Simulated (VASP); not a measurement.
## CrSBr: band edges, masses and strain

Aim: the gap of CrSBr, the masses at its band edges and their response to strain. The start is a computed cell from a database.

Method: LDA, spin-polarised from a ferromagnetic start; plane waves and PAW (Cr_pv, S, Br), in VASP 6.6.1.

**Measured values to reproduce.**

For CrSBr, orthorhombic layered, paramagnetic (bulk crystal grown by chemical vapour transport, 300 K), “Optical markers of magnetic phase transition in CrSBr” (2023, arxiv:2303.17926) gives, by photoreflectance and optical absorption: band gap (E1 direct optical gap from photoreflectance and absorption) 1.2 eV [Room-temperature value in the paramagnetic phase; excitonic contribution not separated …].

Report form: inputs, costs, results and the conclusion, without the logs.

## (1) Starting point

It takes space group Pmmn (No. 59, orthorhombic). The conventional cell has a = 3.540 Å, b = 4.755 Å, c = 8.394 Å, α = 90.00°, β = 90.00°, γ = 90.00°. Nearest to Cr lie 4 S at 2.39 to 2.42 Å and 2 Br at 2.51 Å. Nearest to S lie 4 Cr at 2.39 to 2.42 Å. Nearest to Br lie 2 Cr at 2.51 Å. Farther neighbours, and contacts between anions beyond the nearest, are not listed.

As a file:

```xyz
6
Lattice="3.5405 0.0000 0.0000 0.0000 4.7555 0.0000 0.0000 0.0000 8.3940" Properties=species:S:1:pos:R:3 pbc="T T T"
Cr    1.7702    0.0000    7.3762
Cr    0.0000    2.3777    1.0178
S     1.7702    2.3777    7.8023
S     0.0000    0.0000    0.5918
Br    0.0000    0.0000    5.5901
Br    1.7702    2.3777    2.8040
```

## (2) Relaxation of the atoms

The cell is kept as given; the atoms are relaxed first, so that no residual force shifts the band edges.

Contents of INCAR:

```
SYSTEM = CrSBr
PREC = Accurate
ENCUT = 400
EDIFF = 1E-06
NELM = 100
ISMEAR = 0
SIGMA = 0.02
LREAL = .FALSE.
ALGO = Normal
GGA = CA
NBANDS = 34
ISPIN = 2
MAGMOM = 3 3 0 0 0 0
LMAXMIX = 4
LORBIT = 11
LWAVE = .FALSE.
LCHARG = .FALSE.
KPAR = 4
IBRION = 2
NSW = 40
ISIF = 2
EDIFFG = -0.005
```

Contents of POSCAR:

```
CrSBr
1.0
    3.5404560000      0.0000000000      0.0000000000
    0.0000000000      4.7554720000      0.0000000000
    0.0000000000      0.0000000000      8.3940420000
Cr S Br
2 2 2
Direct
    0.5000000000      0.0000000000      0.8787430000
    0.0000000000      0.5000000000      0.1212570000
    0.5000000000      0.5000000000      0.9295010000
    0.0000000000      0.0000000000      0.0704990000
    0.0000000000      0.0000000000      0.6659580000
    0.5000000000      0.5000000000      0.3340420000
```

Contents of KPOINTS:

```
Automatic mesh
0
Gamma
8 6 4
0 0 0
```

PAW data sets: Cr_pv, S and Br (LDA family, release 64).

On the command line:

```
> mpirun -np 4 vasp_std
```

It took 2.6 min on 4 MPI ranks of Intel Xeon 6975P-C (Granite Rapids), shared host; peak memory 1.5 GiB; 11 min of CPU time.

The magnetic state follows from one typed start and may not be the lowest. The gap is read on the k-mesh alone, so it is an upper bound where the band edges lie off the mesh. The run keeps the 8 symmetry operations of its start, so it cannot find a distortion of lower symmetry.

Step by step:

```
step  energy less that of the first step (eV)  largest force (eV/Å)
   1                                   0.0000                0.5040
   2                                  -0.0371                0.3205
   3                                  -0.0562                0.1524
   4                                  -0.0595                0.0751
   5                                  -0.0600                0.1360
   6                                  -0.0623                0.0804
   7                                  -0.0635                0.0157
   8                                  -0.0636                0.0037
```

The atoms that moved most (Å):

```csv
atom,dx,dy,dz,length
Br6,0.000,0.000,-0.086,0.086
Br5,0.000,0.000,0.086,0.086
Cr1,0.000,0.000,0.038,0.038
Cr2,0.000,0.000,-0.038,0.038
S3,0.000,0.000,0.034,0.034
S4,0.000,0.000,-0.034,0.034
```

Final coordinates:

```
Cr S Br
1.0
     3.54046    0.00000    0.00000
     0.00000    4.75547    0.00000
     0.00000    0.00000    8.39404
Cr S Br
2 2 2
Direct
  0.50000 0.00000 0.88324
  0.00000 0.50000 0.11676
  0.50000 0.50000 0.93358
  0.00000 0.00000 0.06642
  0.00000 0.00000 0.67623
  0.50000 0.50000 0.32377
```

Numbers from this step:

* SCF cycles: 64
* electrons: 50
* bands: 34
* irreducible k-points: 60
* symmetry operations: 8
* free energy (TOTEN): -38.46 eV
* Fermi energy: 3.140 eV
* pressure: -3.444 GPa
* magnetization: 6.000 μB
* metallic: no
* valence top at k: 0, 0, 0.5
* conduction bottom at k: 0, 0, 0.5
* least direct gap at k: 0, 0, 0.5
* gap on the k-mesh: 0.1204 eV
* least direct gap on the k-mesh: 0.1204 eV

Spin moment in the PAW sphere by atom:

| atom | spin moment in the PAW sphere (μB) |
| --- | --- |
| Cr1 | 2.84 |
| Cr2 | 2.84 |
| S3 | -0.09 |
| S4 | -0.09 |
| Br5 | 0.03 |
| Br6 | 0.03 |

The relaxation ends 11 meV an atom lower, with a largest force of 0.0037 eV/Å.

## (3) Bands on a dense mesh

A dense even mesh and a path are solved together, since either alone can miss a band edge.

INCAR, as its differences from that of step 2:

```diff
@@ -10,3 +10,3 @@
 GGA = CA
-NBANDS = 34
+NBANDS = 44
 ISPIN = 2
@@ -18,5 +18,2 @@
 KPAR = 4
-IBRION = 2
-NSW = 40
 ISIF = 2
-EDIFFG = -0.005
```

Contents of POSCAR:

```
CrSBr
1.0
    3.5404560000      0.0000000000      0.0000000000
    0.0000000000      4.7554720000      0.0000000000
    0.0000000000      0.0000000000      8.3940420000
Cr S Br
2 2 2
Direct
    0.5000000000      0.0000000000      0.8832352131
    0.0000000000      0.5000000000      0.1167647869
    0.5000000000      0.5000000000      0.9335756368
    0.0000000000      0.0000000000      0.0664243632
    0.0000000000      0.0000000000      0.6762294748
    0.5000000000      0.5000000000      0.3237705252
```

Contents of KPOINTS:

```
Automatic mesh
0
Gamma
12 8 6
0 0 0
```

Contents of KPOINTS_OPT:

```
Line mode
24
Line-mode
Reciprocal
  0.00000000   0.00000000   0.00000000 GAMMA
  0.50000000   0.00000000   0.00000000 X

  0.50000000   0.00000000   0.00000000 X
  0.50000000   0.50000000   0.00000000 S

  0.50000000   0.50000000   0.00000000 S
  0.00000000   0.50000000   0.00000000 Y

  0.00000000   0.50000000   0.00000000 Y
  0.00000000   0.00000000   0.00000000 GAMMA

  0.00000000   0.00000000   0.00000000 GAMMA
  0.00000000   0.00000000   0.50000000 Z

  0.00000000   0.00000000   0.50000000 Z
  0.50000000   0.00000000   0.50000000 U

  0.50000000   0.00000000   0.50000000 U
  0.50000000   0.50000000   0.50000000 R

  0.50000000   0.50000000   0.50000000 R
  0.00000000   0.50000000   0.50000000 T

  0.00000000   0.50000000   0.50000000 T
  0.00000000   0.00000000   0.50000000 Z

  0.00000000   0.50000000   0.00000000 Y
  0.00000000   0.50000000   0.50000000 T

  0.50000000   0.00000000   0.50000000 U
  0.50000000   0.00000000   0.00000000 X

  0.50000000   0.50000000   0.00000000 S
  0.50000000   0.50000000   0.50000000 R
```

On the command line:

```
> mpirun -np 4 vasp_std
```

The job ended after 3.9 min (4 MPI ranks; peak memory 5.2 GiB; 15 min of CPU time).

Read from the output:

```yaml
scf_cycles: 15
bands: 44
irreducible_k_points: 140
free_energy_toten: -38.47 eV
fermi_energy: 3.141 eV
pressure: -3.420 GPa
least_gap_on_mesh_and_path: 0.1198 eV
least_direct_gap_on_mesh_and_path: 0.1200 eV
```

Spin up. Electronic bands along the path, in eV, zero at the valence-band top; v1 is the highest filled band, c1 the lowest empty one:

```
          point     v4     v3     v2     v1    c1    c2    c3    c4
              Γ  -1.07  -1.01  -0.39  -0.15  0.22  0.29  1.72  1.87
0.48 of the way  -0.69  -0.68  -0.39  -0.35  0.22  0.24  1.24  1.25
              X  -0.95  -0.95  -0.52  -0.52  0.18  0.18  1.62  1.62
0.52 of the way  -0.91  -0.91  -0.63  -0.63  1.38  1.38  1.71  1.71
              S  -0.91  -0.91  -0.56  -0.56  1.78  1.78  2.26  2.26
0.48 of the way  -0.68  -0.68  -0.52  -0.52  1.37  1.37  2.32  2.32
              Y  -0.71  -0.71  -0.43  -0.43  2.02  2.02  2.17  2.17
0.52 of the way  -0.87  -0.81  -0.66  -0.61  1.10  1.78  1.82  1.98
              Γ  -1.07  -1.01  -0.39  -0.15  0.22  0.29  1.72  1.87
0.52 of the way  -1.07  -1.04  -0.49  -0.06  0.15  0.36  1.76  1.86
              Z  -1.07  -1.07  -0.55   0.00  0.12  0.39  1.81  1.83
0.52 of the way  -0.74  -0.51  -0.44  -0.35  0.20  0.28  0.89  1.25
              U  -0.95  -0.95  -0.50  -0.50  0.19  0.19  1.61  1.61
0.48 of the way  -0.92  -0.92  -0.65  -0.65  1.22  1.22  1.70  1.70
              R  -0.91  -0.91  -0.60  -0.60  1.69  1.69  2.19  2.19
0.48 of the way  -0.62  -0.62  -0.45  -0.45  1.40  1.40  2.35  2.35
              T  -0.71  -0.71  -0.52  -0.52  2.01  2.01  2.09  2.09
0.48 of the way  -0.81  -0.78  -0.70  -0.68  1.10  1.89  1.95  2.05
              Z  -1.07  -1.07  -0.55   0.00  0.12  0.39  1.81  1.83
      jump to Y  -0.71  -0.71  -0.43  -0.43  2.02  2.02  2.17  2.17
0.52 of the way  -0.71  -0.71  -0.48  -0.48  2.01  2.01  2.13  2.13
              T  -0.71  -0.71  -0.52  -0.52  2.01  2.01  2.09  2.09
      jump to U  -0.95  -0.95  -0.50  -0.50  0.19  0.19  1.61  1.61
0.48 of the way  -0.95  -0.95  -0.51  -0.51  0.19  0.19  1.61  1.61
              X  -0.95  -0.95  -0.52  -0.52  0.18  0.18  1.62  1.62
      jump to S  -0.91  -0.91  -0.56  -0.56  1.78  1.78  2.26  2.26
```

The largest weight of each band there:

```csv
point,v4,v3,v2,v1,c1,c2,c3,c4
Γ,Cr 1.00,Cr 0.67,Cr 0.59,Cr 0.75,Cr 0.85,Cr 0.79,Cr 0.62,Cr 0.58
X,Cr 0.99,Cr 0.99,Cr 0.73,Cr 0.73,Cr 0.87,Cr 0.87,Cr 0.70,Cr 0.70
S,Cr 0.99,Cr 0.99,Cr 0.86,Cr 0.86,Cr 0.68,Cr 0.68,Cr 0.63,Cr 0.63
Y,Cr 0.81,Cr 0.81,Cr 0.84,Cr 0.84,Cr 0.61,Cr 0.61,Cr 0.65,Cr 0.65
Γ,Cr 1.00,Cr 0.67,Cr 0.59,Cr 0.75,Cr 0.85,Cr 0.79,Cr 0.62,Cr 0.58
Z,Cr 0.79,Cr 1.00,Cr 0.66,Cr 0.70,Cr 0.91,Cr 0.77,Cr 0.61,Cr 0.58
```

Spin down. The electronic bands at the labelled points (eV, zero at the valence-band top; v1 is the highest filled band, c1 the lowest empty one):

```csv
point,v4,v3,v2,v1,c1,c2,c3,c4
Γ,-2.41,-1.40,-0.97,-0.85,0.58,0.67,0.80,1.50
0.48 of the way,-2.50,-2.32,-1.96,-1.57,1.02,1.29,1.32,1.46
X,-2.35,-2.35,-2.12,-2.12,0.90,0.90,1.38,1.38
0.52 of the way,-2.45,-2.45,-2.10,-2.10,0.72,0.72,1.57,1.57
S,-2.77,-2.77,-2.19,-2.19,1.15,1.15,1.58,1.58
0.48 of the way,-2.34,-2.34,-2.05,-2.05,1.21,1.21,1.44,1.44
Y,-2.07,-2.07,-1.80,-1.80,0.73,0.73,1.48,1.48
0.52 of the way,-2.34,-1.98,-1.47,-1.46,0.78,0.85,1.07,1.36
Γ,-2.41,-1.40,-0.97,-0.85,0.58,0.67,0.80,1.50
0.52 of the way,-2.36,-1.69,-1.00,-0.88,0.58,0.69,0.80,1.50
Z,-2.32,-2.05,-1.02,-0.91,0.58,0.71,0.79,1.50
0.52 of the way,-2.23,-2.22,-2.10,-1.68,0.96,1.25,1.28,1.44
U,-2.34,-2.34,-2.12,-2.12,0.94,0.94,1.40,1.40
0.48 of the way,-2.45,-2.45,-2.01,-2.01,0.68,0.68,1.56,1.56
R,-2.87,-2.87,-2.10,-2.10,1.12,1.12,1.56,1.56
0.48 of the way,-2.55,-2.55,-1.89,-1.89,1.20,1.20,1.60,1.60
T,-2.06,-2.06,-1.33,-1.33,0.72,0.72,1.47,1.47
0.48 of the way,-2.27,-1.75,-1.57,-1.36,0.80,0.85,1.11,1.38
Z,-2.32,-2.05,-1.02,-0.91,0.58,0.71,0.79,1.50
jump to Y,-2.07,-2.07,-1.80,-1.80,0.73,0.73,1.48,1.48
0.52 of the way,-2.07,-2.07,-1.52,-1.52,0.72,0.72,1.47,1.47
T,-2.06,-2.06,-1.33,-1.33,0.72,0.72,1.47,1.47
jump to U,-2.34,-2.34,-2.12,-2.12,0.94,0.94,1.40,1.40
0.48 of the way,-2.34,-2.34,-2.12,-2.12,0.92,0.92,1.39,1.39
X,-2.35,-2.35,-2.12,-2.12,0.90,0.90,1.38,1.38
jump to S,-2.77,-2.77,-2.19,-2.19,1.15,1.15,1.58,1.58
```

The largest weight of each band there:

| point | v4 | v3 | v2 | v1 | c1 | c2 | c3 | c4 |
| --- | --- | --- | --- | --- | --- | --- | --- | --- |
| Γ | Br 0.76 | Br 0.59 | S 0.52 | S 0.76 | Cr 1.00 | Cr 0.90 | Cr 0.98 | Cr 1.00 |
| X | S 0.65 | S 0.65 | Br 0.85 | Br 0.85 | Cr 0.88 | Cr 0.88 | Cr 0.97 | Cr 0.97 |
| S | Cr 0.33 | Cr 0.33 | Br 0.69 | Br 0.69 | Cr 0.96 | Cr 0.96 | Cr 0.97 | Cr 0.97 |
| Y | Br 0.63 | Br 0.63 | Br 0.46 | Br 0.46 | Cr 0.93 | Cr 0.93 | Cr 0.95 | Cr 0.95 |
| Γ | Br 0.76 | Br 0.59 | S 0.52 | S 0.76 | Cr 1.00 | Cr 0.90 | Cr 0.98 | Cr 1.00 |
| Z | Br 0.76 | Br 0.51 | S 0.53 | S 0.80 | Cr 1.00 | Cr 0.91 | Cr 0.98 | Cr 1.00 |

At -3.4 GPa the cell is away from the equilibrium volume of this level: left free, it would shrink.

## (4) Bands on the mesh of the strain series

The unstrained gap is taken on the mesh of the strained cells, so that mesh errors cancel.

INCAR is that of step 3.

POSCAR is that of step 3.

Contents of KPOINTS:

```
Automatic mesh
0
Gamma
8 6 4
0 0 0
```

KPOINTS_OPT, as its differences from that of step 3:

```diff
@@ -1,3 +1,3 @@
 Line mode
-24
+16
 Line-mode
```

On the command line:

```
> mpirun -np 4 vasp_std
```

It took 2.1 min on 4 MPI ranks; peak memory 2.6 GiB.

Read from the output:

```
irreducible k-points              : 60
free energy (TOTEN)               : -38.46 eV
Fermi energy                      : 3.139 eV
pressure                          : -3.419 GPa
least gap on mesh and path        : 0.1200 eV
least direct gap on mesh and path : 0.1202 eV
```

Spin up. The electronic bands at the labelled points (eV, zero at the valence-band top; v1 is the highest filled band, c1 the lowest empty one):

```
          point     v4     v3     v2     v1    c1    c2    c3    c4
              Γ  -1.07  -1.01  -0.39  -0.15  0.22  0.29  1.72  1.88
0.47 of the way  -0.69  -0.68  -0.38  -0.35  0.22  0.24  1.23  1.25
              X  -0.95  -0.95  -0.52  -0.52  0.18  0.18  1.62  1.62
0.53 of the way  -0.91  -0.91  -0.63  -0.63  1.42  1.42  1.71  1.71
              S  -0.91  -0.91  -0.56  -0.56  1.78  1.78  2.26  2.26
0.47 of the way  -0.67  -0.67  -0.52  -0.52  1.37  1.37  2.32  2.32
              Y  -0.71  -0.71  -0.44  -0.44  2.02  2.02  2.17  2.17
0.53 of the way  -0.86  -0.82  -0.67  -0.62  1.07  1.74  1.82  1.97
              Γ  -1.07  -1.01  -0.39  -0.15  0.22  0.29  1.72  1.88
0.53 of the way  -1.07  -1.05  -0.49  -0.06  0.15  0.36  1.76  1.86
              Z  -1.07  -1.07  -0.55   0.00  0.12  0.39  1.81  1.83
0.53 of the way  -0.75  -0.51  -0.44  -0.37  0.19  0.28  0.91  1.26
              U  -0.95  -0.95  -0.50  -0.50  0.19  0.19  1.61  1.61
0.47 of the way  -0.92  -0.92  -0.65  -0.65  1.19  1.19  1.69  1.69
              R  -0.91  -0.91  -0.60  -0.60  1.69  1.69  2.19  2.19
0.47 of the way  -0.62  -0.62  -0.45  -0.45  1.40  1.40  2.35  2.35
              T  -0.71  -0.71  -0.52  -0.52  2.01  2.01  2.09  2.09
0.53 of the way  -0.85  -0.81  -0.72  -0.63  0.99  1.87  1.90  1.93
              Z  -1.07  -1.07  -0.55   0.00  0.12  0.39  1.81  1.83
      jump to Y  -0.71  -0.71  -0.44  -0.44  2.02  2.02  2.17  2.17
0.53 of the way  -0.71  -0.71  -0.48  -0.48  2.02  2.02  2.13  2.13
              T  -0.71  -0.71  -0.52  -0.52  2.01  2.01  2.09  2.09
      jump to U  -0.95  -0.95  -0.50  -0.50  0.19  0.19  1.61  1.61
0.47 of the way  -0.95  -0.95  -0.51  -0.51  0.19  0.19  1.61  1.61
              X  -0.95  -0.95  -0.52  -0.52  0.18  0.18  1.62  1.62
      jump to S  -0.91  -0.91  -0.56  -0.56  1.78  1.78  2.26  2.26
```

The largest weight of each band there:

(Unchanged from step 3.)

Spin down. The electronic bands at the labelled points (eV, zero at the valence-band top; v1 is the highest filled band, c1 the lowest empty one):

```csv
point,v4,v3,v2,v1,c1,c2,c3,c4
Γ,-2.41,-1.40,-0.97,-0.84,0.57,0.67,0.80,1.50
0.47 of the way,-2.51,-2.30,-1.91,-1.55,1.01,1.30,1.31,1.45
X,-2.35,-2.35,-2.11,-2.11,0.91,0.91,1.38,1.38
0.53 of the way,-2.46,-2.46,-2.10,-2.10,0.73,0.73,1.57,1.57
S,-2.77,-2.77,-2.18,-2.18,1.15,1.15,1.58,1.58
0.47 of the way,-2.33,-2.33,-2.06,-2.06,1.20,1.20,1.45,1.45
Y,-2.07,-2.07,-1.80,-1.80,0.72,0.72,1.47,1.47
0.53 of the way,-2.34,-1.96,-1.45,-1.45,0.78,0.85,1.05,1.35
Γ,-2.41,-1.40,-0.97,-0.84,0.57,0.67,0.80,1.50
0.53 of the way,-2.36,-1.70,-1.00,-0.88,0.57,0.69,0.80,1.50
Z,-2.32,-2.04,-1.02,-0.91,0.57,0.71,0.79,1.50
0.53 of the way,-2.24,-2.21,-2.14,-1.69,0.97,1.24,1.29,1.43
U,-2.34,-2.34,-2.12,-2.12,0.94,0.94,1.40,1.40
0.47 of the way,-2.44,-2.44,-2.01,-2.01,0.67,0.67,1.56,1.56
R,-2.87,-2.87,-2.10,-2.10,1.12,1.12,1.56,1.56
0.47 of the way,-2.54,-2.54,-1.91,-1.91,1.20,1.20,1.60,1.60
T,-2.06,-2.06,-1.33,-1.33,0.72,0.72,1.47,1.47
0.53 of the way,-2.28,-1.76,-1.49,-1.42,0.81,0.86,1.04,1.37
Z,-2.32,-2.04,-1.02,-0.91,0.57,0.71,0.79,1.50
jump to Y,-2.07,-2.07,-1.80,-1.80,0.72,0.72,1.47,1.47
0.53 of the way,-2.06,-2.06,-1.51,-1.51,0.72,0.72,1.47,1.47
T,-2.06,-2.06,-1.33,-1.33,0.72,0.72,1.47,1.47
jump to U,-2.34,-2.34,-2.12,-2.12,0.94,0.94,1.40,1.40
0.47 of the way,-2.34,-2.34,-2.12,-2.12,0.92,0.92,1.39,1.39
X,-2.35,-2.35,-2.11,-2.11,0.91,0.91,1.38,1.38
jump to S,-2.77,-2.77,-2.18,-2.18,1.15,1.15,1.58,1.58
```

The largest weight of each band there:

| point | v4 | v3 | v2 | v1 | c1 | c2 | c3 | c4 |
| --- | --- | --- | --- | --- | --- | --- | --- | --- |
| Γ | Br 0.76 | Br 0.59 | S 0.52 | S 0.76 | Cr 1.00 | Cr 0.90 | Cr 0.98 | Cr 1.00 |
| X | S 0.65 | S 0.65 | Br 0.85 | Br 0.85 | Cr 0.88 | Cr 0.88 | Cr 0.97 | Cr 0.97 |
| S | Cr 0.33 | Cr 0.33 | Br 0.69 | Br 0.69 | Cr 0.96 | Cr 0.96 | Cr 0.97 | Cr 0.97 |
| Y | Br 0.63 | Br 0.63 | Br 0.47 | Br 0.47 | Cr 0.93 | Cr 0.93 | Cr 0.95 | Cr 0.95 |
| Γ | Br 0.76 | Br 0.59 | S 0.52 | S 0.76 | Cr 1.00 | Cr 0.90 | Cr 0.98 | Cr 1.00 |
| Z | Br 0.76 | Br 0.51 | S 0.53 | S 0.80 | Cr 1.00 | Cr 0.91 | Cr 0.98 | Cr 1.00 |

The value for the least gap on mesh and path stays at 0.120 eV, as in step 3 (changed since: k-mesh 8×6×4 and points per path segment 16).

## (5) Strained cell, atoms relaxed, strain hydrostatic -0.5 %

Strain can move atoms inside the cell where symmetry leaves them free, so a relaxation comes before the gap is read.

INCAR, as its differences from that of step 4:

```diff
@@ -10,3 +10,3 @@
 GGA = CA
-NBANDS = 44
+NBANDS = 34
 ISPIN = 2
@@ -18,2 +18,5 @@
 KPAR = 4
+IBRION = 2
+NSW = 30
 ISIF = 2
+EDIFFG = -0.003
```

POSCAR, as its differences from that of step 4:

```diff
@@ -2,5 +2,5 @@
 1.0
-    3.5404560000      0.0000000000      0.0000000000
-    0.0000000000      4.7554720000      0.0000000000
-    0.0000000000      0.0000000000      8.3940420000
+    3.5227537200      0.0000000000      0.0000000000
+    0.0000000000      4.7316946400      0.0000000000
+    0.0000000000      0.0000000000      8.3520717900
 Cr S Br
```

KPOINTS is that of step 4.

On the command line:

```
> mpirun -np 4 vasp_std
```

Wall time 2.3 min (4 MPI ranks); peak memory 1.5 GiB; 9.1 min of CPU time.

Step by step:

```csv
step,energy less that of the first step (eV),largest force (eV/Å)
1,0.0000,0.1399
2,-0.0024,0.0890
3,-0.0035,0.0344
4,-0.0038,0.0280
5,-0.0042,0.0076
6,-0.0042,0.0076
7,-0.0042,0.0098
8,-0.0042,0.0092
9,-0.0042,0.0015
```

The atoms that moved most (Å):

```
atom     dx     dy      dz  length
 Br5  0.000  0.000  -0.025   0.025
 Br6  0.000  0.000   0.025   0.025
 Cr2  0.000  0.000   0.010   0.010
 Cr1  0.000  0.000  -0.010   0.010
```

Final coordinates:

```
Cr S Br
1.0
     3.52275    0.00000    0.00000
     0.00000    4.73169    0.00000
     0.00000    0.00000    8.35207
Cr S Br
2 2 2
Direct
  0.50000 0.00000 0.88200
  0.00000 0.50000 0.11800
  0.50000 0.50000 0.93314
  0.00000 0.00000 0.06686
  0.00000 0.00000 0.67319
  0.50000 0.50000 0.32681
```

This step gave:

```
SCF cycles                     : 55
bands                          : 34
free energy (TOTEN)            : -38.50 eV
Fermi energy                   : 3.301 eV
pressure                       : -3.088 GPa
gap on the k-mesh              : 0.1271 eV
least direct gap on the k-mesh : 0.1271 eV
```

The relaxation ends 0.7 meV an atom lower, with a largest force of 0.0015 eV/Å.

(Part 1 of 3 ends here.)

[Long decimals in the printed logs are rounded to 6 places.]

[Lines on the potential files, build, host, timing and source positions are cut from VASP's logs without a mark.]

[Logs are printed without paths, hosts, clocks, repeated set-up lines and the standing remarks that a program may print on its own settings, such as how far it seeks lower states.]

[Hosts, paths, dates, database ids (printed as entryN), source tags and the programs' standing remarks are cut or masked in the printed files.]

[In band tables of VASP the shares of atoms and orbitals are scaled to a sum of 1 inside the atoms' spheres.]
